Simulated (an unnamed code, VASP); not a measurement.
# CoO: VASP beside the unnamed code, part 2 of 2

One calculation is typed for both programs; each brings its own data sets. How far apart do they land? The two relaxations start from unlike cells of this crystal (the structure described is the unnamed code's start), so only their ends are compared.

VASP 6.6.1 and the unnamed code.

So far: Set-up; the unnamed code: relaxation of cell and atoms, PBEsol.

## Step 3: VASP: relaxation of cell and atoms, PBEsol

Level of this step: PBEsol, spin-polarised from an antiferromagnetic start; plane waves and PAW (Co, O) (VASP).

Its own start cell and the same functional, mesh and smearing now go to VASP, with its own data sets.

Lines of VASP's logs that name or quote its potential files are left out.

File INCAR:

```
SYSTEM = CoO
PREC = Accurate
ENCUT = 600
EDIFF = 1E-07
NELM = 200
ISMEAR = 0
SIGMA = 0.02
LREAL = .FALSE.
ALGO = Normal
GGA = PS
NBANDS = 23
ISPIN = 2
MAGMOM = -2.27 2.27 0 -0
LASPH = .TRUE.
LMAXMIX = 4
LORBIT = 11
LWAVE = .FALSE.
LCHARG = .FALSE.
ISIF = 3
IBRION = 2
NSW = 80
EDIFFG = -0.005
GGA_COMPAT = .FALSE.
NELMIN = 4
KPAR = 2
```

File POSCAR:

```
CoO
1.0
    1.9416598162      0.0000000000     -1.9416598162
    1.9416598162     -1.9416598162      0.0000000000
   -2.4323403456     -2.4323403456     -4.3740001618
Co O
2 2
Direct
    0.0000000000      0.5000000000      0.5000000000
    0.0000000000      0.0000000000      0.0000000000
    0.5000002361      0.2500001175      0.7499998815
    0.5000002361      0.7500001175      0.2499998815
```

File KPOINTS:

```
Automatic mesh
0
Gamma
12 12 12
0 0 0
```

Potentials, in the order of the species: Co and O (PBE family, release 64).

Launch:

```
> mpirun -np 2 vasp_std
```

Numbers of over 12 decimals in the logs are rounded to 6 here.

The log of the run:

```text
[banner, memory and clock lines left out]
running    2 mpi-ranks, on    1 nodes
 distrk:  each k-point on    1 cores,    2 groups
 distr:  one band on    1 cores,    1 groups

 POSCAR found type information on POSCAR CoO
 POSCAR found :  2 types and       4 ions
|                                                                             |
|               ----> ADVICE to this user running VASP <----                  |
|                                                                             |
|     You enforced a specific xc type in the INCAR file but a different       |
|     [... a line on the potential file left out ...]
|     I HOPE YOU KNOW WHAT YOU ARE DOING!                                     |
|                                                                             |

 LDA part: xc-table for (Slater+PW92), standard interpolation
 POSCAR, INCAR and KPOINTS ok, starting setup
 FFT: planning ... GRIDC
 FFT: planning ... GRID_SOFT
 FFT: planning ... GRID
 WAVECAR not read
 entering main loop
       N       E                     dE             d eps       ncg     rms          rms(c)
DAV:   1     0.254182722922E+03    0.25418E+03   -0.15549E+04 17684   0.183E+03
DAV:   2    -0.682784457570E+01   -0.26101E+03   -0.23677E+03 18123   0.374E+02
DAV:   3    -0.326118023973E+02   -0.25784E+02   -0.24562E+02 20482   0.135E+02
DAV:   4    -0.332199686920E+02   -0.60817E+00   -0.60615E+00 19895   0.213E+01
DAV:   5    -0.332393657978E+02   -0.19397E-01   -0.19394E-01 23967   0.356E+00    0.230E+01
DAV:   6    -0.303536526199E+02    0.28857E+01   -0.29493E+01 23832   0.967E+01    0.247E+01
DAV:   7    -0.285758713942E+02    0.17778E+01   -0.15509E+01 21289   0.760E+01    0.110E+01
DAV:   8    -0.285817524989E+02   -0.58811E-02   -0.13469E+00 23705   0.129E+01    0.591E+00
DAV:   9    -0.285393885845E+02    0.42364E-01   -0.21457E-01 29189   0.112E+01    0.199E+00
DAV:  10    -0.285409762081E+02   -0.15876E-02   -0.93059E-02 23600   0.580E+00    0.726E-01
DAV:  11    -0.285372757551E+02    0.37005E-02   -0.17936E-02 26962   0.222E+00    0.136E-01
DAV:  12    -0.285374765237E+02   -0.20077E-03   -0.31051E-03 19642   0.474E-01    0.105E-01
DAV:  13    -0.285374665505E+02    0.99732E-05   -0.29388E-04 24803   0.327E-01    0.397E-02
DAV:  14    -0.285374562776E+02    0.10273E-04   -0.38383E-05 24336   0.690E-02    0.198E-02
DAV:  15    -0.285374561562E+02    0.12141E-06   -0.12506E-05 25908   0.274E-02    0.920E-03
DAV:  16    -0.285374559719E+02    0.18431E-06   -0.61825E-07 19658   0.161E-02    0.213E-03
DAV:  17    -0.285374560203E+02   -0.48337E-07   -0.17358E-07 12831   0.467E-03
   1 F= -.28537456E+02 E0= -.28537075E+02  d E =-.285375E+02  mag=    -0.0000
 curvature:   0.00 expect dE= 0.000E+00 dE for cont linesearch  0.000E+00
 trial: gam= 0.00000 g(F)=  0.134E-40 g(S)=  0.423E-04 ort = 0.000E+00 (trialstep = 0.100E+01)
 search vector abs. value=  0.423E-04
 bond charge predicted
       N       E                     dE             d eps       ncg     rms          rms(c)
DAV:   1    -0.285376496012E+02   -0.19363E-03   -0.50162E-03 19261   0.839E-01    0.110E-01
DAV:   2    -0.285374827759E+02    0.16683E-03   -0.47284E-04 22242   0.337E-01    0.704E-02
DAV:   3    -0.285374685714E+02    0.14204E-04   -0.53864E-05 25103   0.116E-01    0.444E-02
DAV:   4    -0.285374626992E+02    0.58722E-05   -0.11776E-05 24315   0.618E-02    0.146E-02
DAV:   5    -0.285374608093E+02    0.18899E-05   -0.31816E-06 26725   0.238E-02    0.534E-03
DAV:   6    -0.285374607639E+02    0.45394E-07   -0.10328E-06 22120   0.195E-02    0.255E-03
DAV:   7    -0.285374607257E+02    0.38168E-07   -0.94700E-08 10437   0.573E-03
   2 F= -.28537461E+02 E0= -.28537079E+02  d E =-.470545E-05  mag=    -0.0000
 trial-energy change:   -0.000005  1 .order   -0.000007   -0.000042    0.000027
 step:   0.5484(harm=  0.6067)  dis= 0.00000  next Energy=   -28.537467 (dE=-0.112E-04)
 bond charge predicted
       N       E                     dE             d eps       ncg     rms          rms(c)
DAV:   1    -0.285375057439E+02   -0.44980E-04   -0.10316E-03 19453   0.380E-01    0.497E-02
DAV:   2    -0.285374709774E+02    0.34767E-04   -0.97167E-05 22170   0.153E-01    0.319E-02
DAV:   3    -0.285374681064E+02    0.28710E-05   -0.11110E-05 25082   0.527E-02    0.202E-02
DAV:   4    -0.285374670800E+02    0.10264E-05   -0.24270E-06 24280   0.282E-02    0.666E-03
DAV:   5    -0.285374665809E+02    0.49909E-06   -0.60473E-07 22632   0.108E-02    0.235E-03
DAV:   6    -0.285374665368E+02    0.44109E-07   -0.23932E-07 11887   0.957E-03
   3 F= -.28537467E+02 E0= -.28537086E+02  d E =-.105165E-04  mag=     0.0000
 curvature:  -0.30 expect dE=-0.347E-05 dE for cont linesearch -0.578E-07
 trial: gam= 0.34460 g(F)=  0.294E-40 g(S)=  0.117E-04 ort =-0.287E-05 (trialstep = 0.910E+00)
 search vector abs. value=  0.148E-04
 reached required accuracy - stopping structural energy minimisation
```

Parts of OUTCAR (step 3):

```text
ion  position               nearest neighbor table
   1  0.000  0.500  0.500-   3 2.07   3 2.07   3 2.07   4 2.07   4 2.07   4 2.07   2 3.10   2 3.10
                             2 3.10   2 3.10   2 3.10   2 3.10
   2  0.000  0.000  0.000-   4 2.07   4 2.07   4 2.07   3 2.07   3 2.07   3 2.07   1 3.10   1 3.10
                             1 3.10   1 3.10   1 3.10   1 3.10
   3  0.500  0.250  0.750-   1 2.07   1 2.07   1 2.07   2 2.07   2 2.07   2 2.07
   4  0.500  0.750  0.250-   2 2.07   2 2.07   2 2.07   1 2.07   1 2.07   1 2.07

  LATTYP: Found a trigonal (rhomboedric) cell.
 ALAT       =     5.5645697524
 COS(alpha) =     0.8782460376

 Subroutine GETGRP returns: Found 12 space group operations
 (whereof 12 operations were pure point group operations)

The static configuration has the point symmetry D_3d.

 Found    189 irreducible k-points:

   k-points           NKPTS =    189   k-points in BZ     NKDIM =    189   number of bands    NBANDS=     23

   dimension x,y,z NGX =    24 NGY =   24 NGZ =   48
   dimension x,y,z NGXF=    48 NGYF=   48 NGZF=   96

   ENCUT  =  600.0 eV  44.10 Ry    6.64 a.u.   5.48  5.48 11.11*2*pi/ulx,y,z

   NELECT =      30.0000    total number of electrons

 k-points in reciprocal lattice and weights: Automatic mesh
   0.00000000  0.00000000  0.00000000       0.001
   0.08333333  0.00000000 -0.00000000       0.003
   0.16666667  0.00000000 -0.00000000       0.003
   0.25000000  0.00000000 -0.00000000       0.003
   0.33333333  0.00000000 -0.00000000       0.003
   0.41666667  0.00000000 -0.00000000       0.003
   0.50000000  0.00000000 -0.00000000       0.002
   0.00000000  0.08333333  0.00000000       0.003
   0.16666667  0.08333333  0.00000000       0.007
[...]
-0.08333333  0.08333333  0.41666667       0.003
   0.00000000  0.00000000  0.50000000       0.001

 average (electrostatic) potential at core
       1 -79.6480       2 -79.6480       3 -67.1590       4 -67.1590

 E-fermi :   9.1717

 spin component 1
 k-point     1 :       0.0000    0.0000    0.0000
  band No.  band energies     occupation
    ...
     12       7.1170      1.00000
     13       7.1170      1.00000
     14       8.1721      1.00000
     15       8.5549      1.00000
     16       8.5549      1.00000
     17      10.7841      0.00000
     18      10.7842      0.00000
     19      11.0647      0.00000
     20      15.9829      0.00000
     21      17.8416      0.00000
    ...

 k-point     2 :       0.0833    0.0000   -0.0000
  band No.  band energies     occupation
    ...
     12       7.3560      1.00000
     13       7.4732      1.00000
     14       8.1902      1.00000
     15       8.5626      1.00000
     16       8.6682      1.00000
     17      10.6162      0.00000
     18      10.6871      0.00000
     19      11.5591      0.00000
     20      16.4058      0.00000
     21      17.8264      0.00000
    ...

 k-point     3 :       0.1667    0.0000   -0.0000
  band No.  band energies     occupation
    ...
     12       7.7412      1.00000
     13       7.8562      1.00000
     14       8.1585      1.00000
     15       8.6483      1.00000
     16       8.9557      1.00000
     17      10.3830      0.00000
     18      10.4880      0.00000
     19      12.5888      0.00000
     20      16.9114      0.00000
     21      18.2956      0.00000
    ...

 k-point     4 :       0.2500    0.0000   -0.0000
  band No.  band energies     occupation
    ...
     11       6.9845      1.00000
     12       7.9506      1.00000
     13       8.0091      1.00000
     14       8.0101      1.00000
     15       8.8295      1.00000
     16       9.1859      0.15732
     17      10.4517      0.00000
     18      10.4894      0.00000
     19      13.5690      0.00000
     20      16.7317      0.00000
    ...

 k-point     5 :       0.3333    0.0000   -0.0000
  band No.  band energies     occupation
    ...
     11       7.1696      1.00000
     12       7.7883      1.00000
     13       7.8804      1.00000
     14       8.0731      1.00000
     15       9.0805      1.00000
     16       9.2988      0.00000
     17      10.6825      0.00000
     18      10.8944      0.00000
     19      14.1082      0.00000
     20      16.4370      0.00000
    ...

 k-point     6 :       0.4167    0.0000   -0.0000
  band No.  band energies     occupation
    ...
     10       7.2085      1.00000
     11       7.2752      1.00000
     12       7.6210      1.00000
     13       7.6962      1.00000
     14       8.1105      1.00000
     15       9.4164      0.00000
     16       9.4166      0.00000
     17      10.9345      0.00000
     18      11.2775      0.00000
     19      14.0858      0.00000
    ...

  Total        0.0131830      0.0131830      0.0131830     -0.0086573     -0.0086573     -0.0086573
  in kB        0.6067314      0.6067314      0.6067314     -0.3984395     -0.3984395     -0.3984395
  external PRESSURE =       0.6067314 kB  Pullay stress =       0.0000000 kB

  energy-cutoff  :      600.00
  volume of cell :       34.81
      direct lattice vectors                 reciprocal lattice vectors
     1.941520321 -0.000000000 -1.941520321     0.243874448  0.243874448 -0.271185832
     1.941520321 -1.941520321  0.000000000     0.135592916 -0.379467364  0.135592916
    -2.431221627 -2.431221627 -4.372741948    -0.108281532 -0.108281532 -0.108281532

 POSITION                                       TOTAL-FORCE (eV/Angst)
 -----------------------------------------------------------------------------------
     -0.24485     -2.18637     -2.18637         0.000000     -0.000000     -0.000000
      0.00000     -0.00000     -0.00000        -0.000000      0.000000     -0.000000
     -0.36728     -2.30880     -4.25032        -0.000000      0.000000      0.000000
      1.81910     -2.06395     -2.06395         0.000000     -0.000000     -0.000000
 -----------------------------------------------------------------------------------
    total drift:                               -0.002111     -0.000089     -0.000088

  FREE ENERGIE OF THE ION-ELECTRON SYSTEM (eV)
  ---------------------------------------------------
  free  energy   TOTEN  =       -28.5374665368 eV

  energy  without entropy=      -28.5367045197  energy(sigma->0) =      -28.53708553

 reached required accuracy - stopping structural energy minimisation

 total charge
# of ion       s       p       d       tot
------------------------------------------
    1        0.331   0.432   7.237   8.000
    2        0.331   0.432   7.237   8.000
    3        1.557   3.419   0.000   4.976
    4        1.557   3.419   0.000   4.976
--------------------------------------------------
tot          3.777   7.701  14.475  25.952

 magnetization (x)
# of ion       s       p       d       tot
------------------------------------------
    1        0.004   0.015  -2.310  -2.291
    2       -0.004  -0.015   2.310   2.291
    3        0.000   0.000   0.000   0.000
    4        0.000   0.000   0.000   0.000
--------------------------------------------------
tot          0.000  -0.000   0.000  -0.000

[... 1 further part left out ...]
```

CONTCAR:

```
CoO
   1.00000000000000
     1.9415203211688505   -0.0000000000000000   -1.9415203211688505
     1.9415203211688505   -1.9415203211688505    0.0000000000000000
    -2.4312216270571745   -2.4312216270571745   -4.3727419482260252
  Co              O
     2     2
Direct
     0.0000000000000000    0.5000000000000000    0.5000000000000000
     0.0000000000000000    0.0000000000000000    0.0000000000000000
     0.5000002361000000    0.2500001175000008    0.7499998815000026
     0.5000002361000000    0.7500001175000008    0.2499998815000026
```

The magnetic state follows from one typed start and may not be the lowest. Oxides and halides of Co are often magnetic insulators, and a metal at this level, without U or exact exchange, may be an artefact. The run keeps the 12 symmetry operations of its start, so it cannot find a distortion of lower symmetry.

## Step 4: Side by side

Known differences besides the potentials themselves: VASP starts from the moments at which the unnamed code ended; the data sets hold 46 valence electrons in the unnamed code (on its PAW soft_1 files) and 30 in VASP; the cutoff is 420 eV in the unnamed code and 600 eV in VASP; the unnamed code makes its cores anew for this functional, VASP keeps those of its PBE data sets; the unnamed code adds a Pulay correction to the stress that steers its cell, VASP none; site moments are counted in spheres of each program's own size. Total energies have different zeros and are not compared.

Both answers:

```
                                         quantity  unnamed  VASP  difference
                                      volume (Å³)   34.92  34.81     +0.30 %
edge a after relaxation, in the typed setting (Å)   2.746  2.746     +0.01 %
edge c after relaxation, in the typed setting (Å)   5.576  5.563     +0.25 %
                               moment on Co1 (μB)   -2.27  -2.29       +0.02
                               moment on Co2 (μB)    2.27   2.29       -0.02
```

## Step 5: Outcome

```yaml
difference_in_volume_relaxation_of_cell_and_atoms_pbesol: 0.30 %
```

The difference in volume is 0.30 % (relaxation of cell and atoms, PBEsol), within the 1.2 % picked in this series as the mark of a large difference, as far as the stopping tolerances let one tell. The data sets hold unlike numbers of valence electrons (46 in the unnamed code and 30 in VASP), so part of the differences may come from the potentials. Such differences can come from data sets, numerical settings and the points named under the comparisons, not from the functional's error against experiment.

[Lines on the potential files, build, host, timing and source positions are cut from VASP's logs without a mark.]

[Logs are printed without paths, hosts, clocks, repeated set-up lines and the standing remarks that a program may print on its own settings, such as how far it seeks lower states.]

[Hosts, paths, dates, database ids (printed as entryN), source tags and the programs' standing remarks are cut or masked in the printed files.]

[VASP runs that did not converge can be left out without a line of their own.]
